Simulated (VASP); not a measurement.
# InTe (Fm-3m) in VASP: a series of runs

The runs below take InTe through single point, with PBE.

Everything below comes from runs of VASP 6.6.1. Logs are shortened: lines on timing, memory, paths and dates and some standing lists are left out, and cuts for length are marked.

**1. The crystal as given**

It takes space group Fm-3m (No. 225, cubic). The conventional cell has a = 6.160 Å, b = 6.160 Å, c = 6.160 Å, α = 90.00°, β = 90.00°, γ = 90.00°. Te (site symmetry m-3m) is surrounded by 6 In at 3.08 Å. Around In (site symmetry m-3m) lie 6 Te at 3.08 Å.

**2. Single point, PBE, spin-orbit coupling, no magnetisation**

File INCAR:

```
SYSTEM = InTe
PREC     = Accurate       ! precision mode
ENCUT    = 750            ! plane-wave cutoff, eV
EDIFF    = 1E-7           ! SCF threshold, eV
ISMEAR   = 0              ! smearing method
SIGMA    = 0.02           ! smearing width, eV
LREAL    = .False.        ! projectors in reciprocal space
LASPH    = .True.         ! aspherical terms in the spheres
NELM     = 100            ! most SCF steps
ALGO     = Normal         ! electronic algorithm
ISIF     = 2              ! what is computed and relaxed
LWAVE    = .False.        ! write WAVECAR
LCHARG   = .False.        ! write CHGCAR
MAGMOM   = 0 0 0 0 0 0    ! initial moments
LORBIT   = 11             ! projections on sites
LSORBIT  = .True.         ! spin-orbit coupling
GGA_COMPAT= .False.      
GGA      = PE             ! functional
NBANDS   = 35             ! bands
```

File KPOINTS:

```
Automatic mesh
0
Gamma
  8 8 8
  0 0 0
```

File POSCAR:

```
InTe
1.0
    0.0000000000      3.0800000000      3.0800000000
    3.0800000000      0.0000000000      3.0800000000
    3.0800000000      3.0800000000      0.0000000000
Te In
1 1
Direct
    0.5000000000      0.5000000000      0.5000000000
    0.0000000000      0.0000000000      0.0000000000
```

Potentials or basis: VASP PAW PBE potentials, release 64 (Te, In_d).

Started as:

```
cat potpaw_PBE.64/Te/POTCAR potpaw_PBE.64/In_d/POTCAR > POTCAR
mpirun -np 1 vasp_ncl > vasp.out
```

OUTCAR:

```text
SYSTEM = InTe
   PREC = Accurate
   ENCUT = 750
   EDIFF = 1E-7
   ISMEAR = 0
   LREAL = .False.
   LASPH = .True.
   NELM = 100
   ISIF = 2
   LORBIT = 11
   LSORBIT = .True.
   GGA = PE

 Found     29 irreducible k-points:

 Following reciprocal coordinates:
            Coordinates               Weight
  0.000000  0.000000  0.000000      1.000000
  0.125000  0.000000  0.000000      8.000000
  0.250000  0.000000  0.000000      8.000000
  0.375000  0.000000  0.000000      8.000000
  0.500000  0.000000  0.000000      4.000000
  0.125000  0.125000  0.000000      6.000000
   k-points           NKPTS =     29   k-points in BZ     NKDIM =     29   number of bands    NBANDS=     35
   number of dos      NEDOS =    301   number of ions     NIONS =      2
   total plane-waves  NPLWV =  64000
   dimension x,y,z NGX =    40 NGY =   40 NGZ =   40
   dimension x,y,z NGXF=    80 NGYF=   80 NGZF=   80
   ions per type =               1   1
   NGX,Y,Z   is equivalent  to a cutoff of  15.27, 15.27, 15.27 a.u.
   NGXF,Y,Z  is equivalent  to a cutoff of  30.53, 30.53, 30.53 a.u.
 SYSTEM =  InTe
   PREC   = accura    normal or accurate (medium, high low for compatibility)
   ISTART =      0    job   : 0-new  1-cont  2-samecut
   ICHARG =      2    charge: 1-file 2-atom 10-const
   ISPIN  =      1    spin polarized calculation?
   LNONCOLLINEAR =      T non collinear calculations
   LSORBIT =      T    spin-orbit coupling
   LASPH  =      T    aspherical Exc in radial PAW
   ENCUT  =  750.0 eV  55.12 Ry    7.42 a.u.   9.73  9.73  9.73*2*pi/ulx,y,z
   NELM   =    100;   NELMIN=  2; NELMDL= -5     # of ELM steps
   EDIFF  = 0.1E-06   stopping-criterion for ELM
   LREAL  =      F    real-space projection
   EDIFFG = 0.1E-05   stopping-criterion for IOM
   NSW    =      0    number of steps for IOM
   IBRION =     -1    ionic relax: 0-MD 1-quasi-New 2-CG
   NFREE  =      0    steps in history (QN), initial steepest desc. (CG)
   ISIF   =      2    stress and relaxation
   ISYM   =      2    0-nonsym 1-usesym 2-fastsym
   POTIM  = 0.5000    time-step for ionic-motion
   TEBEG  =    0.0;   TEEND  =   0.0 temperature during run
   PSTRESS=    0.0 pullay stress
   NELECT =      19.0000    total number of electrons
   NUPDOWN=      -1.0000    fix difference up-down
   EMIN   =  10.00;   EMAX   =-10.00  energy-range for DOS
   EFERMI =   0.00;   METHOD = LEGACY
   ISMEAR =     0;   SIGMA  =   0.02  broadening in eV -4-tet -1-fermi 0-gaus
   EFERMI_NEDOS =   21; number of points for ismear=-14 and -15
   IALGO  =     38    algorithm
   IMIX   =      4    mixing-type and parameters
     AMIX     =   0.40;   BMIX     =  1.00
[... 256 lines left out ...]
  in kB       31.0296587     31.0296587     31.0296587      0.0000000      0.0000000      0.0000000
  external PRESSURE =      31.0296587 kB  Pullay stress =       0.0000000 kB

 VOLUME and BASIS-vectors are now :
 -----------------------------------------------------------------------------
  energy-cutoff  :      750.00
  volume of cell :       58.44
      direct lattice vectors                 reciprocal lattice vectors
     0.000000000  3.080000000  3.080000000    -0.162337662  0.162337662  0.162337662
     3.080000000  0.000000000  3.080000000     0.162337662 -0.162337662  0.162337662
     3.080000000  3.080000000  0.000000000     0.162337662  0.162337662 -0.162337662

 POSITION                                       TOTAL-FORCE (eV/Angst)
 -----------------------------------------------------------------------------------
      3.08000      3.08000      3.08000         0.000000      0.000000      0.000000
      0.00000      0.00000      0.00000        -0.000000     -0.000000     -0.000000
 -----------------------------------------------------------------------------------
    total drift:                                0.000000     -0.000000     -0.000000

  FREE ENERGIE OF THE ION-ELECTRON SYSTEM (eV)
  ---------------------------------------------------
  free  energy   TOTEN  =        -6.3819509793 eV

  energy  without entropy=       -6.3809841462  energy(sigma->0) =       -6.38146756

 Spin-Orbit-Coupling matrix elements

 Ion:    1  E_soc:     -0.2120472
 l=   1
     0.0000000    -0.0352818    -0.0352818
    -0.0352818     0.0000000    -0.0352818
    -0.0352818    -0.0352818     0.0000000
 l=   2
     0.0000000    -0.0000091     0.0000000    -0.0000091    -0.0000503
    -0.0000091     0.0000000    -0.0000377    -0.0000091    -0.0000126
     0.0000000    -0.0000377     0.0000000    -0.0000377     0.0000000
    -0.0000091    -0.0000091    -0.0000377     0.0000000    -0.0000126
    -0.0000503    -0.0000126     0.0000000    -0.0000126     0.0000000
 l=   3
     0.0000000     0.0000000     0.0000000     0.0000000     0.0000000     0.0000000     0.0000000
     0.0000000     0.0000000     0.0000000     0.0000000     0.0000000     0.0000000     0.0000000
     0.0000000     0.0000000     0.0000000     0.0000000     0.0000000     0.0000000     0.0000000
     0.0000000     0.0000000     0.0000000     0.0000000     0.0000000     0.0000000     0.0000000
     0.0000000     0.0000000     0.0000000     0.0000000     0.0000000     0.0000000     0.0000000
     0.0000000     0.0000000     0.0000000     0.0000000     0.0000000     0.0000000     0.0000000
     0.0000000     0.0000000     0.0000000     0.0000000     0.0000000     0.0000000     0.0000000

 Ion:    2  E_soc:     -0.0646227
 l=   1
     0.0000000    -0.0044303    -0.0044303
    -0.0044303     0.0000000    -0.0044303
    -0.0044303    -0.0044303     0.0000000
 l=   2
     0.0000000    -0.0012846     0.0000000    -0.0012846    -0.0050555
    -0.0012846     0.0000000    -0.0037916    -0.0012846    -0.0012639
     0.0000000    -0.0037916     0.0000000    -0.0037916     0.0000000
    -0.0012846    -0.0012846    -0.0037916     0.0000000    -0.0012639
    -0.0050555    -0.0012639     0.0000000    -0.0012639     0.0000000
 l=   3
     0.0000000     0.0000000     0.0000000     0.0000000     0.0000000     0.0000000     0.0000000
     0.0000000     0.0000000     0.0000000     0.0000000     0.0000000     0.0000000     0.0000000
     0.0000000     0.0000000     0.0000000     0.0000000     0.0000000     0.0000000     0.0000000
     0.0000000     0.0000000     0.0000000     0.0000000     0.0000000     0.0000000     0.0000000
     0.0000000     0.0000000     0.0000000     0.0000000     0.0000000     0.0000000     0.0000000
     0.0000000     0.0000000     0.0000000     0.0000000     0.0000000     0.0000000     0.0000000
     0.0000000     0.0000000     0.0000000     0.0000000     0.0000000     0.0000000     0.0000000

 total charge

# of ion       s       p       d       tot
------------------------------------------
    1        1.383   1.970   0.034   3.387
    2        0.965   0.478   9.872  11.315
--------------------------------------------------
tot          2.348   2.448   9.906  14.702

 magnetization (x)

# of ion       s       p       d       tot
------------------------------------------
    1       -0.000   0.000   0.000  -0.000
    2        0.000   0.000  -0.000   0.000
--------------------------------------------------
tot          0.000   0.000  -0.000   0.000

 magnetization (y)

# of ion       s       p       d       tot
------------------------------------------
    1       -0.000   0.000  -0.000  -0.000
    2        0.000   0.000  -0.000   0.000
--------------------------------------------------
tot         -0.000   0.000  -0.000  -0.000

 magnetization (z)

# of ion       s       p       d       tot
------------------------------------------
    1        0.000   0.000   0.000   0.000
    2        0.000   0.000  -0.000   0.000
--------------------------------------------------
tot          0.000   0.000  -0.000   0.000
```

OSZICAR:

```text
N       E                     dE             d eps       ncg     rms          rms(c)
DAV:   1     0.187391711264E+03    0.18739E+03   -0.98238E+03  2041   0.152E+03
DAV:   2     0.175052235697E+02   -0.16989E+03   -0.16061E+03  2054   0.393E+02
DAV:   3    -0.517651254435E+01   -0.22682E+02   -0.22004E+02  2368   0.132E+02
DAV:   4    -0.637562209493E+01   -0.11991E+01   -0.11895E+01  2442   0.282E+01
DAV:   5    -0.644136990706E+01   -0.65748E-01   -0.65723E-01  3086   0.654E+00    0.592E+00
DAV:   6    -0.638133290731E+01    0.60037E-01   -0.97815E-02  2850   0.488E+00    0.357E+00
DAV:   7    -0.638060191636E+01    0.73099E-03   -0.41886E-02  3081   0.162E+00    0.180E+00
DAV:   8    -0.638187736275E+01   -0.12754E-02   -0.25632E-03  2475   0.343E-01    0.459E-01
DAV:   9    -0.638183174317E+01    0.45620E-04   -0.12994E-03  2843   0.520E-01    0.124E-01
DAV:  10    -0.638193405081E+01   -0.10231E-03   -0.24087E-04  2456   0.135E-01    0.354E-02
DAV:  11    -0.638194617635E+01   -0.12126E-04   -0.17477E-05  2875   0.330E-02    0.205E-02
DAV:  12    -0.638195064855E+01   -0.44722E-05   -0.63153E-06  2295   0.170E-02    0.100E-02
DAV:  13    -0.638195121791E+01   -0.56935E-06   -0.35105E-07  2889   0.713E-03    0.298E-03
DAV:  14    -0.638195096267E+01    0.25524E-06   -0.84127E-08  1984   0.333E-03    0.977E-04
DAV:  15    -0.638195097930E+01   -0.16629E-07   -0.54091E-09  1401   0.666E-04
   1 F= -.63819510E+01 E0= -.63814676E+01  d E =-.966833E-03  mag=    -0.0000     0.0000    -0.0000
```

stdout:

```text
POSCAR found type information on POSCAR TeIn
 POSCAR found :  2 types and       2 ions
 scaLAPACK will be used
 LDA part: xc-table for (Slater+PW92), standard interpolation
 POSCAR, INCAR and KPOINTS ok, starting setup
 FFT: planning ... GRIDC
 FFT: planning ... GRID_SOFT
 FFT: planning ... GRID
 WAVECAR not read
 entering main loop
```

Run time: 7.5 min. Hardware: 1 thread of Intel Xeon Platinum 8488C (Sapphire Rapids), shared host; peak memory 0.55 GiB.

The run converged, but some of its settings lie outside the range that counts as converged, so its numbers aren't taken as properties of the crystal.

What came out:

| Quantity | Value |
| --- | --- |
| Free energy | -6.3820 eV |
| Pressure | 3.1 GPa |
| Valence electrons inside the program's atomic spheres | Te 3.39; In 11.31 |

(Part 1 of 2 ends here.)
